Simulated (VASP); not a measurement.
# ZnGa3 (Pm-3m) in VASP: relaxation of cell and atoms with r2SCAN+D4

Aim: the relaxation of cell and atoms of ZnGa3 with r2SCAN+D4.

Program: VASP 6.6.1. These are calculated values, not measurements. Logs are shortened: lines on timing, memory, paths and dates and some standing lists are left out, and cuts for length are marked.

**1. The cell of the first run**

The structure is cubic, space group Pm-3m (No. 221). The conventional cell has a = 4.071 Å, b = 4.071 Å, c = 4.071 Å, α = 90.00°, β = 90.00°, γ = 90.00°. Zn (site symmetry m-3m) has 12 Ga at 2.88 Å within 3.8 Å. Ga (site symmetry 4/mmm) has 4 Zn at 2.88 Å and 8 Ga at 2.88 Å within 3.8 Å.

**2. Relaxation of cell and atoms, r2SCAN+D4**

POSCAR

```
ZnGa3
1.0
    4.0708620000      0.0000000000      0.0000000000
    0.0000000000      4.0708620000      0.0000000000
    0.0000000000      0.0000000000      4.0708620000
Zn Ga
1 3
Direct
    0.0000000000      0.0000000000      0.0000000000
    0.0000000000      0.5000000000      0.5000000000
    0.5000000000      0.0000000000      0.5000000000
    0.5000000000      0.5000000000      0.0000000000
```

INCAR.step1

```
ALGO = Normal
EDIFF = 1E-5
EDIFFG = -0.005
ENCUT = 550
GGA = PE
GGA_COMPAT = F
IBRION = 2
ISIF = 3
ISMEAR = -1
LASPH = T
LCHARG = F
LREAL = F
LWAVE = T
NELM = 120
NELMIN = 4
NSW = 100
PREC = Accurate
SIGMA = 0.15
```

INCAR.step2

```
ALGO = Normal
EDIFF = 1E-7
EDIFFG = -0.05
ENCUT = 550
GGA_COMPAT = F
IBRION = 2
ISIF = 3
ISMEAR = -1
ISTART = 1
IVDW = 13
LASPH = T
LCHARG = F
LMIXTAU = T
LREAL = F
LWAVE = F
METAGGA = R2SCAN
NELM = 120
NELMIN = 4
NSW = 50
PREC = Accurate
SIGMA = 0.15
VDW_A1 = 0.51559235
VDW_A2 = 5.77342911
VDW_S6 = 1.0
VDW_S8 = 0.6018749
```

KPOINTS

```
k-points
0
Gamma
  5 5 5
```

Potentials or basis: VASP PAW PBE potentials, release 64 (Zn, Ga_d).

Started as:

```sh
> cat potpaw_PBE.64/Zn/POTCAR potpaw_PBE.64/Ga_d/POTCAR > POTCAR
> cp INCAR.step1 INCAR
> mpirun -np 1 vasp_std > vasp.out
> cp INCAR.step2 INCAR
> mpirun -np 1 vasp_std > vasp.out
```

OUTCAR:

```text
EDIFF = 1E-7
   EDIFFG = -0.05
   ENCUT = 550
   IBRION = 2
   ISIF = 3
   ISMEAR = -1
   ISTART = 1
   IVDW = 13
   LASPH = T
   LREAL = F
   METAGGA = R2SCAN
   NELM = 120
   NELMIN = 4
   NSW = 50
   PREC = Accurate

 ion  position               nearest neighbor table
   1  0.000  0.000  0.000-   2 2.88   3 2.88   4 2.88   2 2.88   3 2.88   2 2.88   4 2.88   2 2.88
                             3 2.88   4 2.88   3 2.88   4 2.88
   2  0.000  0.500  0.500-   1 2.88   3 2.88   4 2.88   1 2.88   4 2.88   1 2.88   3 2.88   1 2.88
                             3 2.88   4 2.88   4 2.88   3 2.88
   3  0.500  0.000  0.500-   1 2.88   2 2.88   4 2.88   1 2.88   4 2.88   2 2.88   4 2.88   4 2.88
                             1 2.88   2 2.88   1 2.88   2 2.88
   4  0.500  0.500  0.000-   1 2.88   2 2.88   3 2.88   2 2.88   3 2.88   1 2.88   3 2.88   3 2.88
                             1 2.88   2 2.88   2 2.88   1 2.88

  LATTYP: Found a simple cubic cell.
 ALAT       =     4.0708620000

  Lattice vectors:

 A1 = (   4.0708620000,   0.0000000000,   0.0000000000)
 A2 = (   0.0000000000,   4.0708620000,   0.0000000000)
 A3 = (   0.0000000000,   0.0000000000,   4.0708620000)

Analysis of symmetry for initial positions (statically):
=====================================================================
 Subroutine PRICEL returns:
 Original cell was already a primitive cell.

 Routine SETGRP: Setting up the symmetry group for a
 simple cubic supercell.

 Subroutine GETGRP returns: Found 48 space group operations
 (whereof 48 operations were pure point group operations)
 out of a pool of 48 trial point group operations.

The static configuration has the point symmetry O_h .

Analysis of symmetry for dynamics (positions and initial velocities):
=====================================================================
 Subroutine PRICEL returns:
 Original cell was already a primitive cell.

 Routine SETGRP: Setting up the symmetry group for a
 simple cubic supercell.

 Subroutine GETGRP returns: Found 48 space group operations
 (whereof 48 operations were pure point group operations)
 out of a pool of 48 trial point group operations.

The dynamic configuration has the point symmetry O_h .

 Subroutine INISYM returns: Found 48 space group operations
 (whereof 48 operations are pure point group operations),
 and found     1 'primitive' translations

----------------------------------------------------------------------------------------

                                     Primitive cell

  volume of cell :      67.4620

  direct lattice vectors                    reciprocal lattice vectors
     4.070862000  0.000000000  0.000000000     0.245648219  0.000000000  0.000000000
     0.000000000  4.070862000  0.000000000     0.000000000  0.245648219  0.000000000
     0.000000000  0.000000000  4.070862000     0.000000000  0.000000000  0.245648219

  length of vectors
     4.070862000  4.070862000  4.070862000     0.245648219  0.245648219  0.245648219

  position of ions in fractional coordinates (direct lattice)
     0.000000000  0.000000000  0.000000000
     0.000000000  0.500000000  0.500000000
     0.500000000  0.000000000  0.500000000
     0.500000000  0.500000000  0.000000000

  ion indices of the primitive-cell ions
   primitive index   ion index
                 1           1
                 2           2
                 3           3
                 4           4

----------------------------------------------------------------------------------------

 KPOINTS: k-points

Automatic generation of k-mesh.
 Grid dimensions read from file:
 generate k-points for:    5    5    5

 Generating k-lattice:

  Cartesian coordinates                     Fractional coordinates (reciprocal lattice)
     0.049129644  0.000000000  0.000000000     0.200000000  0.000000000  0.000000000
     0.000000000  0.049129644  0.000000000     0.000000000  0.200000000  0.000000000
     0.000000000  0.000000000  0.049129644     0.000000000  0.000000000  0.200000000

  Length of vectors
     0.049129644  0.049129644  0.049129644

  Shift w.r.t. Gamma in fractional coordinates (k-lattice)
     0.000000000  0.000000000  0.000000000

 Subroutine IBZKPT returns following result:
 ===========================================

 Found     10 irreducible k-points:

 Following reciprocal coordinates:
            Coordinates               Weight
  0.000000  0.000000  0.000000      1.000000
  0.200000  0.000000  0.000000      6.000000
  0.400000  0.000000  0.000000      6.000000
  0.200000  0.200000  0.000000     12.000000
  0.400000  0.200000  0.000000     24.000000
  0.400000  0.400000  0.000000     12.000000
  0.200000  0.200000  0.200000      8.000000
  0.400000  0.200000  0.200000     24.000000
  0.400000  0.400000  0.200000     24.000000
  0.400000  0.400000  0.400000      8.000000
   k-points           NKPTS =     10   k-points in BZ     NKDIM =     10   number of bands    NBANDS=     30
   number of dos      NEDOS =    301   number of ions     NIONS =      4
   total plane-waves  NPLWV =  32768
   dimension x,y,z NGX =    32 NGY =   32 NGZ =   32
   dimension x,y,z NGXF=    64 NGYF=   64 NGZF=   64
   ions per type =               1   3
   NGX,Y,Z   is equivalent  to a cutoff of  13.07, 13.07, 13.07 a.u.
   NGXF,Y,Z  is equivalent  to a cutoff of  26.14, 26.14, 26.14 a.u.
 SYSTEM =  unknown system
   PREC   = accura    normal or accurate (medium, high low for compatibility)
   ISTART =      1    job   : 0-new  1-cont  2-samecut
   ICHARG =      0    charge: 1-file 2-atom 10-const
   ISPIN  =      1    spin polarized calculation?
   LNONCOLLINEAR =      F non collinear calculations
   LSORBIT =      F    spin-orbit coupling
   LASPH  =      T    aspherical Exc in radial PAW
   ENCUT  =  550.0 eV  40.42 Ry    6.36 a.u.   7.78  7.78  7.78*2*pi/ulx,y,z
   NELM   =    120;   NELMIN=  4; NELMDL=  0     # of ELM steps
   EDIFF  = 0.1E-06   stopping-criterion for ELM
   LREAL  =      F    real-space projection
   EDIFFG = -.5E-01   stopping-criterion for IOM
   NSW    =     50    number of steps for IOM
   IBRION =      2    ionic relax: 0-MD 1-quasi-New 2-CG
   NFREE  =      1    steps in history (QN), initial steepest desc. (CG)
   ISIF   =      3    stress and relaxation
   ISYM   =      2    0-nonsym 1-usesym 2-fastsym
   POTIM  = 0.5000    time-step for ionic-motion
   TEBEG  =    0.0;   TEEND  =   0.0 temperature during run
   PSTRESS=    0.0 pullay stress
   NELECT =      51.0000    total number of electrons
   NUPDOWN=      -1.0000    fix difference up-down
   EMIN   =  10.00;   EMAX   =-10.00  energy-range for DOS
   EFERMI =   0.00;   METHOD = LEGACY
   ISMEAR =    -1;   SIGMA  =   0.15  broadening in eV -4-tet -1-fermi 0-gaus
   EFERMI_NEDOS =   21; number of points for ismear=-14 and -15
   IALGO  =     38    algorithm
   IMIX   =      4    mixing-type and parameters
     AMIX     =   0.40;   BMIX     =  1.00
     AMIX_MAG =   1.60;   BMIX_MAG =  1.00
  volume/ion in A,a.u.               =      16.87       113.81
  Fermi-wavevector in a.u.,A,eV,Ry     =   1.491346  2.818236 30.260906  2.224114
  Thomas-Fermi vector in A             =   2.604013
   LORBIT       =      0    0 simple, 1 ext, 2 COOP (PROOUT), +10 PAW based schemes
   METAGGA = R2SCAN    functional components
   LHFCALC =     F    Hartree Fock is set to
   AEXX    =    0.0000 exact exchange contribution
   IVDW    =    13    specifies the selected vdW correction
   LEPSILON=     F    determine dielectric tensor
   LRPA    =     F    only Hartree local field effects (RPA)
 conjugate gradient relaxation of ions
 non-spin polarized calculation
  energy-cutoff  :      550.00
  volume of cell :       67.46
 maximum number of plane-waves:      1993
 NGX is ok and might be reduce to    32
   NGX = 15   NGY = 15   NGZ = 15

--------------------------------------- Ionic step        1  -------------------------------------------

 number of electron      51.0000050 magnetization

 Free energy of the ion-electron system (eV)
  ---------------------------------------------------
  ext. energy  EPLUGINS =         0.00000000
  ---------------------------------------------------
  free energy    TOTEN  =       -42.79981627 eV

  energy without entropy =      -42.69387217  energy(sigma->0) =      -42.74684422

------------------------ aborting loop because EDIFF is reached ----------------------------------------

  DFT-D4 for vdW energy calculation

  Edisp (eV):   -0.62702

  FORCE on cell =-STRESS in cart. coord.  units (eV):
  Direction    XX          YY          ZZ          XY          YZ          ZX
  --------------------------------------------------------------------------------------
  -------------------------------------------------------------------------------------
  Total      -0.45554    -0.45554    -0.45554     0.00000    -0.00000    -0.00000
  in kB     -10.81866   -10.81866   -10.81866     0.00000    -0.00000    -0.00000
  external pressure =      -10.82 kB  Pullay stress =        0.00 kB

 VOLUME and BASIS-vectors are now :
 -----------------------------------------------------------------------------
  energy-cutoff  :      550.00
  volume of cell :       67.46
      direct lattice vectors                 reciprocal lattice vectors
     4.070862000  0.000000000  0.000000000     0.245648219  0.000000000  0.000000000
     0.000000000  4.070862000  0.000000000     0.000000000  0.245648219  0.000000000
     0.000000000  0.000000000  4.070862000     0.000000000  0.000000000  0.245648219

 POSITION                                       TOTAL-FORCE (eV/Angst)
 -----------------------------------------------------------------------------------
      0.00000      0.00000      0.00000         0.000000      0.000000      0.000000
      0.00000      2.03543      2.03543         0.000000      0.000000      0.000000
      2.03543      0.00000      2.03543         0.000000      0.000000      0.000000
      2.03543      2.03543      0.00000         0.000000      0.000000      0.000000
 -----------------------------------------------------------------------------------
    total drift:                                0.000000     -0.000000     -0.000000

  FREE ENERGIE OF THE ION-ELECTRON SYSTEM (eV)
  ---------------------------------------------------
  free  energy   TOTEN  =       -43.4268372812 eV

  energy  without entropy=      -43.3208931754  energy(sigma->0) =      -43.37386523

--------------------------------------- Ionic step        2  -------------------------------------------

 number of electron      51.0000077 magnetization

 Free energy of the ion-electron system (eV)
  ---------------------------------------------------
  ext. energy  EPLUGINS =         0.00000000
  ---------------------------------------------------
  free energy    TOTEN  =       -42.79484209 eV

  energy without entropy =      -42.69014770  energy(sigma->0) =      -42.74249490

 E-fermi :   5.4962     XC(G=0): -12.7332

 val. band max:        5.2667900943   @ k =   0.2000   0.0000   0.0000
 cond. band min:       5.5217183760   @ k =   0.4000   0.4000   0.2000
 fundamental gap:      0.2549282817
 Fermi energy:         5.4962252620

 k-point     1 :       0.0000    0.0000    0.0000
  band No.  band energies     occupation
      1     -10.0985      2.00000
      2     -10.0748      2.00000
      3     -10.0748      2.00000
      4     -10.0748      2.00000
      5      -9.9429      2.00000
      6      -9.9429      2.00000
[... 22 lines left out ...]
     29      11.4688      0.00000
     30      11.4688      0.00000
[... 266 lines left out ...]
  band No.  band energies     occupation
      1     -10.0061      2.00000
      2      -9.9893      2.00000
      3      -9.9679      2.00000
      4      -9.9679      2.00000
      5      -9.9076      2.00000
      6      -9.9076      2.00000
[... 22 lines left out ...]
     29      15.2989      0.00000
     30      15.2989      0.00000

------------------------ aborting loop because EDIFF is reached ----------------------------------------

  DFT-D4 for vdW energy calculation

  Edisp (eV):   -0.63634

  FORCE on cell =-STRESS in cart. coord.  units (eV):
  Direction    XX          YY          ZZ          XY          YZ          ZX
  --------------------------------------------------------------------------------------
  -------------------------------------------------------------------------------------
  Total       0.00340     0.00340     0.00340     0.00000    -0.00000     0.00000
  in kB       0.08204     0.08204     0.08204     0.00000    -0.00000     0.00000
  external pressure =        0.08 kB  Pullay stress =        0.00 kB

 VOLUME and BASIS-vectors are now :
 -----------------------------------------------------------------------------
  energy-cutoff  :      550.00
  volume of cell :       66.36
      direct lattice vectors                 reciprocal lattice vectors
     4.048496449  0.000000000 -0.000000000     0.247005280 -0.000000000  0.000000000
     0.000000000  4.048496449  0.000000000    -0.000000000  0.247005280  0.000000000
    -0.000000000 -0.000000000  4.048496449     0.000000000 -0.000000000  0.247005280

 POSITION                                       TOTAL-FORCE (eV/Angst)
 -----------------------------------------------------------------------------------
      0.00000      0.00000      0.00000         0.000000     -0.000000      0.000000
      0.00000      2.02425      2.02425        -0.000000     -0.000000      0.000000
      2.02425     -0.00000      2.02425         0.000000      0.000000      0.000000
      2.02425      2.02425      0.00000         0.000000     -0.000000      0.000000
 -----------------------------------------------------------------------------------
    total drift:                                0.000000     -0.000000     -0.000000

  FREE ENERGIE OF THE ION-ELECTRON SYSTEM (eV)
  ---------------------------------------------------
  free  energy   TOTEN  =       -43.4311802161 eV

  energy  without entropy=      -43.3264858252  energy(sigma->0) =      -43.37883302

 reached required accuracy - stopping structural energy minimisation
```

Run time: 3.5 min. Hardware: 1 thread of Intel Xeon (Emerald Rapids), shared host; peak memory 0.2 GiB.

What came out:

```yaml
Free_energy: -43.4312 eV
Relaxed_volume: 16.59 Å³/atom
Relaxed_cell: a = 4.048 Å, b = 4.048 Å, c = 4.048 Å, α = 90.00°, β = 90.00°, γ = 90.00°
Space_group_after_relaxing_to_0.1_Å: Pm-3m (No. 221)
Energy_gained_by_relaxing: 1.1 meV/atom
Ionic_steps: 2
Pressure_after_relaxing: 0.0 GPa
Band_gap_on_the_k_mesh: zero (an odd number of electrons rules out a gap without spin polarisation)
Dispersion_energy_per_atom: -0.159 eV
```

The path:
```
step  energy change (eV)  largest force (eV/Å)  pressure (GPa)  volume (Å³)
   1              0.0000                0.0000           -1.08        67.46
   2             -0.0043                0.0000            0.01        66.36
```

Final structure:
```xyz
4
Lattice="4.0485 0.0000 0.0000 0.0000 4.0485 0.0000 0.0000 0.0000 4.0485" Properties=species:S:1:pos:R:3 pbc="T T T"
Zn    0.0000    0.0000    0.0000
Ga    0.0000    2.0242    2.0242
Ga    2.0242    0.0000    2.0242
Ga    2.0242    2.0242    0.0000
```

Caveat: the PAW data sets were made with another functional, which shifts forces and pressure a little.

The gap in the log of VASP goes by the Fermi energy; the results here count the filled bands.